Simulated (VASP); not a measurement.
# KRb2BiF6 (Fm-3m) in VASP: further runs

KRb2BiF6 is run at these levels: r2SCAN; tasks: single point.

Everything below comes from runs of VASP 6.6.1. Logs are shortened: lines on timing, memory, paths and dates and some standing lists are left out, and cuts for length are marked.

## 1. The cell of the first run

Symmetry: Fm-3m, No. 225, cubic system. Conventional cell: a = 9.369 Å, b = 9.369 Å, c = 9.369 Å, α = 90.00°, β = 90.00°, γ = 90.00°. K (site symmetry m-3m) has 6 F at 2.48 Å within 3.3 Å. Within 4.4 Å of Rb (site symmetry -43m) lie 12 F at 3.32 Å and 4 K at 4.06 Å and 4 Bi at 4.06 Å. Bi (site symmetry m-3m) has 6 F at 2.20 Å within 2.9 Å. F (site symmetry 4mm) has 1 Bi at 2.20 Å and 1 K at 2.48 Å within 2.9 Å.

## 2. Single point, r2SCAN

The input, POSCAR:

```
KRb2BiF6
1.0
    0.0000000000      4.6845000000      4.6845000000
    4.6845000000      0.0000000000      4.6845000000
    4.6845000000      4.6845000000      0.0000000000
K Rb Bi F
1 2 1 6
Direct
    0.5000000000      0.5000000000      0.5000000000
    0.2500000000      0.2500000000      0.2500000000
    0.7500000000      0.7500000000      0.7500000000
    0.0000000000      0.0000000000      0.0000000000
    0.7650000000      0.2350000000      0.2350000000
    0.2350000000      0.7650000000      0.2350000000
    0.2350000000      0.7650000000      0.7650000000
    0.7650000000      0.2350000000      0.7650000000
    0.2350000000      0.2350000000      0.7650000000
    0.7650000000      0.7650000000      0.2350000000
```

The input, INCAR.step1:

```
ALGO = Normal
EDIFF = 1E-4
ENCUT = 520
GGA = PE
ISMEAR = 0
LASPH = True
LCHARG = False
LREAL = False
LWAVE = True
NBANDS = 53
NELM = 100
PREC = Accurate
SIGMA = 0.01
```

The input, INCAR.step2:

```
ALGO = Normal
EDIFF = 1E-6
ENCUT = 520
ISIF = 2
ISMEAR = 0
ISTART = 1
LASPH = True
LCHARG = False
LMIXTAU = True
LREAL = False
LWAVE = False
METAGGA = R2SCAN
NBANDS = 53
NELM = 100
PREC = Accurate
SIGMA = 0.01
```

The input, KPOINTS:

```
k-points
0
Gamma
  3 3 3
```

Potentials or basis: VASP PAW PBE potentials, release 64 (K_sv, Rb_sv, Bi_d, F).

Run with:

```sh
cat potpaw_PBE.64/K_sv/POTCAR potpaw_PBE.64/Rb_sv/POTCAR potpaw_PBE.64/Bi_d/POTCAR potpaw_PBE.64/F/POTCAR > POTCAR
cp INCAR.step1 INCAR
mpirun -np 1 vasp_std > vasp.out
cp INCAR.step2 INCAR
mpirun -np 1 vasp_std > vasp.out
```

OUTCAR:

```text
EDIFF = 1E-6
   ENCUT = 520
   ISIF = 2
   ISMEAR = 0
   ISTART = 1
   LASPH = True
   LREAL = False
   METAGGA = R2SCAN
   NELM = 100
   PREC = Accurate

 ion  position               nearest neighbor table
   1  0.500  0.500  0.500-   5 2.48   6 2.48   7 2.48   8 2.48   9 2.48  10 2.48   2 4.06   2 4.06
                             2 4.06   3 4.06   2 4.06   3 4.06   3 4.06   3 4.06
   2  0.250  0.250  0.250-   5 3.32   8 3.32  10 3.32   6 3.32   7 3.32  10 3.32   7 3.32   8 3.32
                             9 3.32   5 3.32   6 3.32   9 3.32   1 4.06   4 4.06   4 4.06   4 4.06
   3  0.750  0.750  0.750-   7 3.32   8 3.32  10 3.32   5 3.32   6 3.32  10 3.32   5 3.32   8 3.32
                             9 3.32   6 3.32   7 3.32   9 3.32   4 4.06   1 4.06   1 4.06   4 4.06
   4  0.000  0.000  0.000-   5 2.20   6 2.20   7 2.20   8 2.20   9 2.20  10 2.20   3 4.06   3 4.06
                             2 4.06   3 4.06   3 4.06   2 4.06   2 4.06   2 4.06
   5  0.765  0.235  0.235-   4 2.20   1 2.48   3 3.32   2 3.32   3 3.32   2 3.32
   6  0.235  0.765  0.235-   4 2.20   1 2.48   3 3.32   2 3.32   3 3.32   2 3.32
   7  0.235  0.765  0.765-   4 2.20   1 2.48   3 3.32   3 3.32   2 3.32   2 3.32
   8  0.765  0.235  0.765-   4 2.20   1 2.48   3 3.32   3 3.32   2 3.32   2 3.32
   9  0.235  0.235  0.765-   4 2.20   1 2.48   3 3.32   2 3.32   3 3.32   2 3.32
  10  0.765  0.765  0.235-   4 2.20   1 2.48   3 3.32   3 3.32   2 3.32   2 3.32

  LATTYP: Found a face centered cubic cell.
 ALAT       =     9.3690000000

  Lattice vectors:

 A1 = (   0.0000000000,   4.6845000000,   4.6845000000)
 A2 = (   4.6845000000,   0.0000000000,   4.6845000000)
 A3 = (   4.6845000000,   4.6845000000,   0.0000000000)

Analysis of symmetry for initial positions (statically):
=====================================================================
 Subroutine PRICEL returns:
 Original cell was already a primitive cell.

 Routine SETGRP: Setting up the symmetry group for a
 face centered cubic supercell.

 Subroutine GETGRP returns: Found 48 space group operations
 (whereof 48 operations were pure point group operations)
 out of a pool of 48 trial point group operations.

The static configuration has the point symmetry O_h .

Analysis of symmetry for dynamics (positions and initial velocities):
=====================================================================
 Subroutine PRICEL returns:
 Original cell was already a primitive cell.

 Routine SETGRP: Setting up the symmetry group for a
 face centered cubic supercell.

 Subroutine GETGRP returns: Found 48 space group operations
 (whereof 48 operations were pure point group operations)
 out of a pool of 48 trial point group operations.

The dynamic configuration has the point symmetry O_h .

 Subroutine INISYM returns: Found 48 space group operations
 (whereof 48 operations are pure point group operations),
 and found     1 'primitive' translations

----------------------------------------------------------------------------------------

                                     Primitive cell

  volume of cell :     205.5984

  direct lattice vectors                    reciprocal lattice vectors
     0.000000000  4.684500000  4.684500000    -0.106734977  0.106734977  0.106734977
     4.684500000  0.000000000  4.684500000     0.106734977 -0.106734977  0.106734977
     4.684500000  4.684500000  0.000000000     0.106734977  0.106734977 -0.106734977

  length of vectors
     6.624883433  6.624883433  6.624883433     0.184870403  0.184870403  0.184870403

  position of ions in fractional coordinates (direct lattice)
     0.500000000  0.500000000  0.500000000
     0.250000000  0.250000000  0.250000000
     0.750000000  0.750000000  0.750000000
     0.000000000  0.000000000  0.000000000
     0.765000000  0.235000000  0.235000000
     0.235000000  0.765000000  0.235000000
     0.235000000  0.765000000  0.765000000
     0.765000000  0.235000000  0.765000000
     0.235000000  0.235000000  0.765000000
     0.765000000  0.765000000  0.235000000

  ion indices of the primitive-cell ions
   primitive index   ion index
                 1           1
                 2           2
                 3           3
                 4           4
                 5           5
                 6           6
                 7           7
                 8           8
                 9           9
                10          10

----------------------------------------------------------------------------------------

 KPOINTS: k-points

Automatic generation of k-mesh.
 Grid dimensions read from file:
 generate k-points for:    3    3    3

 Generating k-lattice:

  Cartesian coordinates                     Fractional coordinates (reciprocal lattice)
    -0.035578326  0.035578326  0.035578326     0.333333333  0.000000000  0.000000000
     0.035578326 -0.035578326  0.035578326     0.000000000  0.333333333  0.000000000
     0.035578326  0.035578326 -0.035578326     0.000000000  0.000000000  0.333333333

  Length of vectors
     0.061623468  0.061623468  0.061623468

  Shift w.r.t. Gamma in fractional coordinates (k-lattice)
     0.000000000  0.000000000  0.000000000

 Subroutine IBZKPT returns following result:
 ===========================================

 Found      4 irreducible k-points:

 Following reciprocal coordinates:
            Coordinates               Weight
  0.000000  0.000000  0.000000      1.000000
  0.333333  0.000000  0.000000      8.000000
  0.333333  0.333333  0.000000      6.000000
 -0.333333  0.333333  0.000000     12.000000
   k-points           NKPTS =      4   k-points in BZ     NKDIM =      4   number of bands    NBANDS=     53
   number of dos      NEDOS =    301   number of ions     NIONS =     10
   total plane-waves  NPLWV = 125000
   dimension x,y,z NGX =    50 NGY =   50 NGZ =   50
   dimension x,y,z NGXF=   100 NGYF=  100 NGZF=  100
   ions per type =               1   2   1   6
   NGX,Y,Z   is equivalent  to a cutoff of  12.55, 12.55, 12.55 a.u.
   NGXF,Y,Z  is equivalent  to a cutoff of  25.09, 25.09, 25.09 a.u.
 SYSTEM =  unknown system
   PREC   = accura    normal or accurate (medium, high low for compatibility)
   ISTART =      1    job   : 0-new  1-cont  2-samecut
   ICHARG =      0    charge: 1-file 2-atom 10-const
   ISPIN  =      1    spin polarized calculation?
   LNONCOLLINEAR =      F non collinear calculations
   LSORBIT =      F    spin-orbit coupling
   LASPH  =      T    aspherical Exc in radial PAW
   ENCUT  =  520.0 eV  38.22 Ry    6.18 a.u.  12.32 12.32 12.32*2*pi/ulx,y,z
   NELM   =    100;   NELMIN=  2; NELMDL=  0     # of ELM steps
   EDIFF  = 0.1E-05   stopping-criterion for ELM
   LREAL  =      F    real-space projection
   EDIFFG = 0.1E-04   stopping-criterion for IOM
   NSW    =      0    number of steps for IOM
   IBRION =     -1    ionic relax: 0-MD 1-quasi-New 2-CG
   NFREE  =      0    steps in history (QN), initial steepest desc. (CG)
   ISIF   =      2    stress and relaxation
   ISYM   =      2    0-nonsym 1-usesym 2-fastsym
   POTIM  = 0.5000    time-step for ionic-motion
   TEBEG  =    0.0;   TEEND  =   0.0 temperature during run
   PSTRESS=    0.0 pullay stress
   NELECT =      84.0000    total number of electrons
   NUPDOWN=      -1.0000    fix difference up-down
   EMIN   =  10.00;   EMAX   =-10.00  energy-range for DOS
   EFERMI =   0.00;   METHOD = LEGACY
   ISMEAR =     0;   SIGMA  =   0.01  broadening in eV -4-tet -1-fermi 0-gaus
   EFERMI_NEDOS =   21; number of points for ismear=-14 and -15
   IALGO  =     38    algorithm
   IMIX   =      4    mixing-type and parameters
     AMIX     =   0.40;   BMIX     =  1.00
     AMIX_MAG =   1.60;   BMIX_MAG =  1.00
  volume/ion in A,a.u.               =      20.56       138.74
  Fermi-wavevector in a.u.,A,eV,Ry     =   1.214772  2.295586 20.077715  1.475670
  Thomas-Fermi vector in A             =   2.350181
   LORBIT       =      0    0 simple, 1 ext, 2 COOP (PROOUT), +10 PAW based schemes
   METAGGA = R2SCAN    functional components
   LHFCALC =     F    Hartree Fock is set to
   AEXX    =    0.0000 exact exchange contribution
   IVDW    =     0    specifies the selected vdW correction
   LEPSILON=     F    determine dielectric tensor
   LRPA    =     F    only Hartree local field effects (RPA)
 non-spin polarized calculation
 Gauss-broadening in eV      SIGMA  =   0.01
  energy-cutoff  :      520.00
  volume of cell :      205.60
 maximum number of plane-waves:      5577
 NGX is ok and might be reduce to    50
   NGX = 25   NGY = 25   NGZ = 25

 number of electron      83.9999956 magnetization

 Free energy of the ion-electron system (eV)
  ---------------------------------------------------
  ext. energy  EPLUGINS =         0.00000000
  ---------------------------------------------------
  free energy    TOTEN  =      -138.79029626 eV

  energy without entropy =     -138.79029626  energy(sigma->0) =     -138.79029626

 E-fermi :  -0.2500     XC(G=0):  -8.7614

 val. band max:       -0.3815685097   @ k =  -0.3333   0.3333   0.0000
 cond. band min:       4.8756443375   @ k =   0.0000   0.0000   0.0000
 fundamental gap:      5.2572128472
 Fermi energy:        -0.2499888603

 k-point     1 :       0.0000    0.0000    0.0000
  band No.  band energies     occupation
      1     -28.4813      2.00000
      2     -26.7041      2.00000
      3     -26.6879      2.00000
      4     -23.8634      2.00000
      5     -23.8634      2.00000
      6     -23.4466      2.00000
[... 45 lines left out ...]
     52       9.1688      0.00000
     53       9.3327      0.00000

 k-point     2 :       0.3333    0.0000    0.0000
  band No.  band energies     occupation
      1     -28.4807      2.00000
      2     -26.6992      2.00000
      3     -26.6910      2.00000
      4     -23.8734      2.00000
      5     -23.8734      2.00000
      6     -23.4764      2.00000
[... 45 lines left out ...]
     52       8.5387      0.00000
     53       8.8969      0.00000

 k-point     3 :       0.3333    0.3333    0.0000
  band No.  band energies     occupation
      1     -28.4807      2.00000
      2     -26.6989      2.00000
      3     -26.6907      2.00000
      4     -23.8664      2.00000
      5     -23.8629      2.00000
      6     -23.4663      2.00000
[... 45 lines left out ...]
     52       8.7888      0.00000
     53       8.8566      0.00000

 k-point     4 :      -0.3333    0.3333    0.0000
  band No.  band energies     occupation
      1     -28.4805      2.00000
      2     -26.6945      2.00000
      3     -26.6945      2.00000
      4     -23.8730      2.00000
      5     -23.8626      2.00000
      6     -23.4766      2.00000
[... 45 lines left out ...]
     52       8.7083      0.00000
     53       8.7497      0.00000

------------------------ aborting loop because EDIFF is reached ----------------------------------------

  FORCE on cell =-STRESS in cart. coord.  units (eV):
  Direction    XX          YY          ZZ          XY          YZ          ZX
  --------------------------------------------------------------------------------------
  -------------------------------------------------------------------------------------
  Total        3.3785255      3.3785255      3.3785255     -0.0000000     -0.0000000      0.0000000
  in kB       26.3280114     26.3280114     26.3280114     -0.0000000     -0.0000000      0.0000000
  external PRESSURE =      26.3280114 kB  Pullay stress =       0.0000000 kB

 VOLUME and BASIS-vectors are now :
 -----------------------------------------------------------------------------
  energy-cutoff  :      520.00
  volume of cell :      205.60
      direct lattice vectors                 reciprocal lattice vectors
     0.000000000  4.684500000  4.684500000    -0.106734977  0.106734977  0.106734977
     4.684500000  0.000000000  4.684500000     0.106734977 -0.106734977  0.106734977
     4.684500000  4.684500000  0.000000000     0.106734977  0.106734977 -0.106734977

 POSITION                                       TOTAL-FORCE (eV/Angst)
 -----------------------------------------------------------------------------------
      4.68450      4.68450      4.68450        -0.000000      0.000000      0.000000
      2.34225      2.34225      2.34225         0.000000      0.000000      0.000000
      7.02675      7.02675      7.02675        -0.000000     -0.000000     -0.000000
      0.00000      0.00000      0.00000        -0.000000      0.000000      0.000000
      2.20171      4.68450      4.68450         0.627972      0.000000      0.000000
      4.68450      2.20171      4.68450        -0.000000      0.627972      0.000000
      7.16729      4.68450      4.68450        -0.627972      0.000000      0.000000
      4.68450      7.16729      4.68450        -0.000000     -0.627972      0.000000
      4.68450      4.68450      2.20171        -0.000000      0.000000      0.627972
      4.68450      4.68450      7.16729        -0.000000      0.000000     -0.627972
 -----------------------------------------------------------------------------------
    total drift:                               -0.000000     -0.000000     -0.000000

  FREE ENERGIE OF THE ION-ELECTRON SYSTEM (eV)
  ---------------------------------------------------
  free  energy   TOTEN  =      -138.7902962629 eV

  energy  without entropy=     -138.7902962629  energy(sigma->0) =     -138.79029626
```

It took 4 min on 1 thread of Intel Xeon Platinum 8375C at 2.90GHz (Ice Lake), shared host; peak memory 0.42 GiB.

What came out:

- Free energy: -138.7903 eV
- Pressure: 2.6 GPa
- Largest force: 0.628 eV/Å
- Band gap on the k mesh: 5.26 eV, indirect (least direct gap 5.32 eV)

Forces on the atoms (eV/Å):
```
K    0.000  0.000  0.000
Rb   0.000  0.000  0.000
Rb   0.000  0.000  0.000
Bi   0.000  0.000  0.000
F    0.628  0.000  0.000
F    0.000  0.628  0.000
F   -0.628  0.000  0.000
F    0.000 -0.628  0.000
F    0.000  0.000  0.628
F    0.000  0.000 -0.628
```

Caveat: the PAW data sets were made with another functional, which shifts forces and pressure a little; spin-orbit coupling is left out, which moves the levels of the heavy elements.

## 3. Single point, r2SCAN

POSCAR is that of step 2.

The input, INCAR.step1:

```
SYSTEM = KRb2BiF6
ALGO = Normal
EDIFF = 1E-4
ENCUT = 520
GGA = PE
ISMEAR = 0
LASPH = .True.
LCHARG = .False.
LREAL = .False.
LWAVE = .True.
NBANDS = 53
NELM = 80
PREC = Accurate
SIGMA = 0.01
```

The input, INCAR.step2:

```
SYSTEM = KRb2BiF6
ALGO = Normal
EDIFF = 1E-6
ENCUT = 520
ISIF = 2
ISMEAR = 0
ISTART = 1
LASPH = .True.
LCHARG = .False.
LMIXTAU = .True.
LREAL = .False.
LWAVE = .False.
METAGGA = R2SCAN
NBANDS = 53
NELM = 80
PREC = Accurate
SIGMA = 0.01
```

The input, KPOINTS:

```
k-points
0
Gamma
  3 3 3
  0 0 0
```

Potentials or basis: VASP PAW PBE potentials, release 64 (K_sv, Rb_sv, Bi_d, F).

Run with:

```sh
cat potpaw_PBE.64/K_sv/POTCAR potpaw_PBE.64/Rb_sv/POTCAR potpaw_PBE.64/Bi_d/POTCAR potpaw_PBE.64/F/POTCAR > POTCAR
cp INCAR.step1 INCAR
mpirun -np 1 vasp_std > vasp.out
cp INCAR.step2 INCAR
mpirun -np 1 vasp_std > vasp.out
```

Wall time 4 min (1 thread of Intel Xeon Platinum 8375C at 2.90GHz (Ice Lake), shared host); peak memory 0.42 GiB.

It converged, with:

| Item | Value |
| --- | --- |
| Free energy | -138.7903 eV |
| Pressure | 2.6 GPa |
| Largest force | 0.628 eV/Å |
| Band gap on the k mesh | 5.26 eV, indirect (least direct gap 5.32 eV) |

Forces on the atoms (eV/Å):
```
K    0.000  0.000  0.000
Rb   0.000  0.000  0.000
Rb   0.000  0.000  0.000
Bi   0.000  0.000  0.000
F    0.628  0.000  0.000
F    0.000  0.628  0.000
F   -0.628  0.000  0.000
F    0.000 -0.628  0.000
F    0.000  0.000  0.628
F    0.000  0.000 -0.628
```

Levels at points of the mesh, in eV from the valence-band top:
| k point | band 38 | band 39 | band 40 | band 41 | band 42 | band 43 | band 44 | band 45 | band 46 | band 47 |
| --- | --- | --- | --- | --- | --- | --- | --- | --- | --- | --- |
| (0.00, 0.00, 0.00) | -2.82 | -2.52 | -2.52 | -2.52 | -0.35 | 5.26 | 5.95 | 5.95 | 5.95 | 7.12 |

Caveat: the PAW data sets were made with another functional, which shifts forces and pressure a little; spin-orbit coupling is left out, which moves the levels of the heavy elements.
